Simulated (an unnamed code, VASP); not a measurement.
# Cross-check of ZrN between VASP and the unnamed code, part 2 of 2

Aim: how closely do two programs agree when they are given the same cell, functional and k mesh? The cell is taken from a series of runs on this material, whose earlier steps may have relaxed, scaled, displaced or heated it; both programs get it as it stands.

VASP 6.6.1 and the unnamed code.

So far: Set-up; VASP: relaxation of cell and atoms, PBEsol.

### 3. The unnamed code: relaxation of cell and atoms, PBEsol

Level of this step: the unnamed code beside VASP: Kohn-Sham DFT, plane waves, PBEsol (unnamed code).

The unnamed code runs on its default PAW (the set named soft_2) files.

The same cell, functional, mesh and smearing now go to the unnamed code, which takes its cutoff from its data sets.

Input file input.yaml:

```yaml
crystal:
  lattice:
    - [3.1628493686, 0.0, 0.0]
    - [-1.5814246843, 2.7391079015, 0.0]
    - [0.0, 0.0, 5.4411061095]
  atoms:
    - { symbol: Zr, position: [0.3333333333, 0.6666666667, 0.25] }
    - { symbol: Zr, position: [0.6666666667, 0.3333333333, 0.75] }
    - { symbol: "N", position: [0.0, 0.0, 0.0] }
    - { symbol: "N", position: [0.0, 0.0, 0.5] }
kpoints:
  mp_grid: { grid: [18, 18, 10] }
hamiltonian:
  xc: pbesol
scf:
  occupations: { method: methfessel_paxton, width: 0.2 }
output:
  forces: true
  stress: true
  eigenvalues: true
relax:
  adjacent_minimum: "off"
  f_tol: 0.001
  max_steps: 60
  cell: { stress_tol: 0.01 }
```

Command:

```
$ dft run input.yaml --threads 4 --pin off --max-ram 7168MiB --backend cpu --events-out ev --progress --plain --runs-dir out
```

Numbers of over 12 decimals in the logs are rounded to 6 here.

The program printed:

```text
Engine: dft, aarch64-unknown-linux-gnu
Pseudopotentials: kind: paw
Pseudopotential: Zr, paw, valence charge 12, recommended cutoff 420 eV (normal), Zr.paw
Pseudopotential: N, paw, valence charge 5, recommended cutoff 420 eV (normal), N.paw
Functional definition: PBEsol
  exchange = pbesol_x
  correlation = pbesol_c
Crystal: 4 atoms, lattice volume = 47.138 Å³
Basis set: ecut = 420 eV, 895 PW (Γ), exchange–correlation on 48×48×80 points (8 copies of the dense FFT grid, shifted against one another)
Bands: 21, of which v1, the nominal top of the filled ones, is band 17 counted from 1 (16 counted from 0)
Symmetry: 24 space group operations
Space group: P63/mmc (ITA 194), of the structure as read, at distance tolerance 3.6e-5 Å
k-points: 222 of 3240
Non-local potential: Zr, projectors of the file, l = 0: 3, l = 1: 2, l = 2: 2, l = 3: 2
Non-local potential: N, projectors of the file, l = 0: 2, l = 1: 2, l = 2: 1
PAW form: soft (Blöchl's): semilocal exchange-correlation on the pseudo side does not see the compensation charge
PAW frozen core: Zr, regenerated for the run's functional, and the local potential with it (the file was generated under x = pbe(κ = 0.804, μ = 0.219515), c = pbe(β = 0.066725))
PAW frozen core: N, regenerated for the run's functional, and the local potential with it (the file was generated under x = pbe(κ = 0.804, μ = 0.219515), c = pbe(β = 0.066725))
PAW one-centre angular grid: Zr, 590 points (default); XC on 64 Gauss nodes
PAW one-centre angular grid: N, 110 points (default); XC on 64 Gauss nodes
Initial density: superposition of atomic densities (neutral atoms: chi_scale 0, normalization atom), corrected by the library's trained network
Initial wavefunctions: pseudopotential atomic-orbital guess
Functional: x = pbesol(κ = 0.804, μ = 0.123457), c = pbesol(β = 0.046)
SCF iter   1: F=—  HF=-9021.770091 eV  |F-HF|=—  |Δ(HF+E_count)|=         —  Δρ=8.41e-3  dr2=2.57e-2  ethr=1.77e-3  ⟨swp⟩=4.7  Hψ=19674  notcnv=0
preconditioner: auto → Kerker (q_TF=auto, 2.584 Å⁻¹)  [metal: Δε(μ)=0.051 eV  Ē_g=17.379 eV  σ=0.200 eV  W_gap=0.21  n_scr=22 (ndim 8)  ℏωp=29.6 eV  f_vac=0.000  D(μ)=0.94/eV (n_scr^D=2)]
SCF iter   2: F=—  HF=-9021.763738 eV  |F-HF|=—  |Δ(HF+E_count)|=   6.35e-3  S|Δr|=    0.00e0  Δρ=2.76e-3  dr2=1.60e-3  ethr=7.57e-5  ⟨swp⟩=2.5  Hψ=8280  notcnv=0
SCF iter   3: F=—  HF=-9021.763688 eV  |F-HF|=—  |Δ(HF+E_count)|=   4.99e-5  S|Δr|=    0.00e0  Δρ=1.36e-3  dr2=4.26e-4  ethr=4.70e-6  ⟨swp⟩=1.0  Hψ=4657  notcnv=0
SCF iter   4: F=—  HF=-9021.763692 eV  |F-HF|=—  |Δ(HF+E_count)|=   3.92e-6  S|Δr|=    0.00e0  Δρ=1.51e-4  dr2=5.94e-6  ethr=1.25e-6  ⟨swp⟩=2.9  Hψ=8473  notcnv=0
SCF iter   5: F=—  HF=-9021.763707 eV  |F-HF|=—  |Δ(HF+E_count)|=   1.52e-5  S|Δr|=    0.00e0  Δρ=1.98e-5  dr2=1.49e-7  ethr=1.75e-8  ⟨swp⟩=1.9  Hψ=6317  notcnv=0
SCF iter   6: F=-9021.763707 eV  HF=-9021.763707 eV  |F-HF|=3.16e-9  |Δ(HF+E_count)|=   1.62e-8  S|Δr|=    0.00e0  Δρ=3.94e-6  dr2=7.48e-9  ethr=2.94e-10  ⟨swp⟩=4.3  Hψ=16172  notcnv=0
SCF 1 converged in 6 iterations: F = -9021.763707 eV  dr2 = 7.48e-9
  greatest PAW one-centre occupation: 0.996 electrons in one spin orbital (limit 2), on the Zr atom at site 1 (counted from 0), in its partial waves of l = 0
relax step   1: F+E_penalty+E_count = -9021.76370708 eV  Δ(F+E_penalty+E_count) = +0.000e0 eV  max|allowed force component| = 1.110e-16 eV/Å  Δτ_max = 0.0000 Å  P = -0.020 GPa  Ω = 47.138 Å³  (6 SCF iters, dr2 threshold 1.00e-7 eV, accepted)
[...]
relax step   2: F+E_penalty+E_count = -9021.76370752 eV  Δ(F+E_penalty+E_count) = -4.371e-7 eV  max|allowed force component| = 3.331e-16 eV/Å  Δτ_max = 0.0000 Å  P = +0.004 GPa  Ω = 47.135 Å³  energy of the carried Pulay correction = +7.871e-6 eV  (4 SCF iters, dr2 threshold 1.16e-8 eV, rejected (line search))
[...]
relax step   3: F+E_penalty+E_count = -9021.76371746 eV  Δ(F+E_penalty+E_count) = -1.037e-5 eV  max|allowed force component| = 1.110e-16 eV/Å  Δτ_max = 0.0000 Å  P = +0.002 GPa  Ω = 47.135 Å³  energy of the carried Pulay correction = +8.926e-6 eV  (6 SCF iters, accepted)
[...]
relax step   4: F+E_penalty+E_count = -9021.76370718 eV  Δ(F+E_penalty+E_count) = +1.028e-5 eV  max|allowed force component| = 1.110e-16 eV/Å  Δτ_max = 0.0000 Å  P = +0.002 GPa  Ω = 47.135 Å³  stress off target by 2.50e-3 GPa  SCF on the basis re-selected at this cell (its energy is not comparable with the rows above)  (4 SCF iters)
basis re-selected at this cell: Δ(F+E_penalty+E_count) = +1.028e-5 eV, ΔP = -0.000 GPa vs the last step (what re-selecting the basis moved, of the pressure what is left beyond the Pulay correction that the steps carried, after the strain that the cell walked since its last selection, with what the two solves' SCF thresholds leave and, on support functions, any second-order correction that the steps lacked; it is no m [...]
SCF converged after 4 iterations
Stability not checked: this state was not tested for a lower state beside it, because cold or Methfessel-Paxton smearing, or corrected tetrahedra, fill the levels in a way that the test cannot read (fill_not_monotonic; see scf.lower_state_search)
Free energy (F): -9021.763707 eV
Harris-Foulkes:  -9021.763707 eV  (|F-HF|=3.64e-12)
Internal energy: -9021.765156 eV  (E = F + TS)
E sigma→0 (E₀):  -9021.764069 eV
Entropy (-TS):   0.001448 eV (0.362 meV/atom)
Fermi energy:    17.580307 eV
--- Per-component energies (eV) ---
  E_band       = -41.043202
  E_kinetic    = 936.393111
  E_local      = -1226.033154  (includes V_loc(G=0)·N_el)
  E_nonlocal   = 249.705042
  E_hartree    = 369.239394
  E_xc         = -445.612399
  E_vxc        = -540.246415  (∫ρ·V_xc dr)
  E_paw        = -6043.589085  (= ΣΔE_a)
  E_vpaw       = -199.340797  (= ΣTr[D̂ρ^β])
  E_aug_tail   = 0.000224  (compensation charges beyond the density's cutoff)
  E_ewald      = -2862.255927
  E_core_change = 0.387639  (= ΣΔE_core)
  E_smearing   = 0.001448  (= −TS)
  E_closure    = -0.000000  (closes the sum)
  Σ components = -9021.763707   (vs F -9021.763707, Δ=0.00e0)
--- Forces (eV/Å), atoms counted from 1 ---
  atom   1  Zr     0.00000000    -0.00000000    -0.00000000
  atom   2  Zr     0.00000000     0.00000000     0.00000000
  atom   3  N      0.00000000     0.00000000     0.00000000
  atom   4  N      0.00000000     0.00000000     0.00000000
  max |Σ_I F_I| component: 1.85e-17 eV/Å
--- Stress (GPa, compression-positive) ---
        0.002501       0.000000       0.000000
        0.000000       0.002501      -0.000000
        0.000000      -0.000000       0.001297
  P = ⅓ Tr σ = 0.0021 GPa (0.021 kbar)
--- Band table (eV; the first three rows and the last of 222) ---
  k-point 0: bands = [... 13 lower, 14.1881, 14.1881, 16.1722, 16.9384, 18.0714, 18.0714, 19.0678, 19.0678]
  k-point 1: bands = [... 13 lower, 14.1297, 14.1297, 15.6497, 17.3743, 18.1938, 18.1938, 19.1512, 19.1512]
  k-point 2: bands = [... 13 lower, 13.9790, 13.9790, 14.8285, 17.9626, 18.5321, 18.5321, 19.3920, 19.3920]
  k-point 221: bands = [... 13 lower, 12.9857, 13.8982, 13.8982, 18.0429, 18.0429, 20.2625, 20.2625, 22.9205]
--- Relaxed structure (3 steps of the walk, 2 accepted, 1 SCFs on fresh bases) ---
  F+E_penalty+E_count = -9021.76370718 eV   max|allowed force component| = 1.110e-16 eV/Å   (the final SCF, on the basis selected at the relaxed cell)
  cell:  # Å, volume = 47.1347 Å³
    - [3.162949, 0.0, 0]
    - [-1.581475, 2.739195, 0]
    - [0, 0, 5.440330]
  atoms:
    - { symbol: Zr, position: [0.333333, 0.666667, 0.25] }
    - { symbol: Zr, position: [0.666667, 0.333333, 0.75] }
    - { symbol: N, position: [0, 0, 0.0] }
    - { symbol: N, position: [0, 0, 0.5] }
```

Elapsed: 11 s, on 4 threads of Arm Neoverse V1, shared host; peak memory 0.51 GiB.

In the SCF lines HF is the Harris–Foulkes energy and dr2 the Hartree energy of the density residual, in eV; the loop may stop once dr2 is under the threshold and the program's other checks hold. Hψ counts applications of the Hamiltonian.

### 4. Comparison

Known differences besides the potentials themselves: the cutoff is 420 eV in the unnamed code and 600 eV in VASP; the unnamed code makes its cores anew for this functional, VASP keeps those of its PBE data sets; the unnamed code adds a Pulay correction to the stress that steers its cell, VASP none. Total energies have different zeros and are not compared.

Compared:

| quantity | unnamed code | VASP | difference |
| --- | --- | --- | --- |
| volume (Å³) | 47.13 | 47.19 | -0.11 % |
| edge a after relaxation, in the typed setting (Å) | 3.163 | 3.164 | -0.03 % |
| edge c after relaxation, in the typed setting (Å) | 5.440 | 5.443 | -0.04 % |

### 5. Outcome

| Property | Result |
| --- | --- |
| difference in volume (relaxation of cell and atoms, PBEsol) | -0.11 % |

What this shows: The difference in volume is -0.11 % (relaxation of cell and atoms, PBEsol), within the 1.2 % picked in this series as the mark of a large difference, as far as the stopping tolerances let one tell. 1 further pair of this series is not shown here. Such differences can come from data sets, numerical settings and the points named under the comparisons, not from the functional's error against experiment.

[Lines on the potential files, build, host, timing and source positions are cut from VASP's logs without a mark.]

[Logs are printed without paths, hosts, clocks, repeated set-up lines and the standing remarks that a program may print on its own settings, such as how far it seeks lower states.]

[Hosts, paths, dates, database ids (printed as entryN), source tags and the programs' standing remarks are cut or masked in the printed files.]

[VASP runs that did not converge can be left out without a line of their own.]
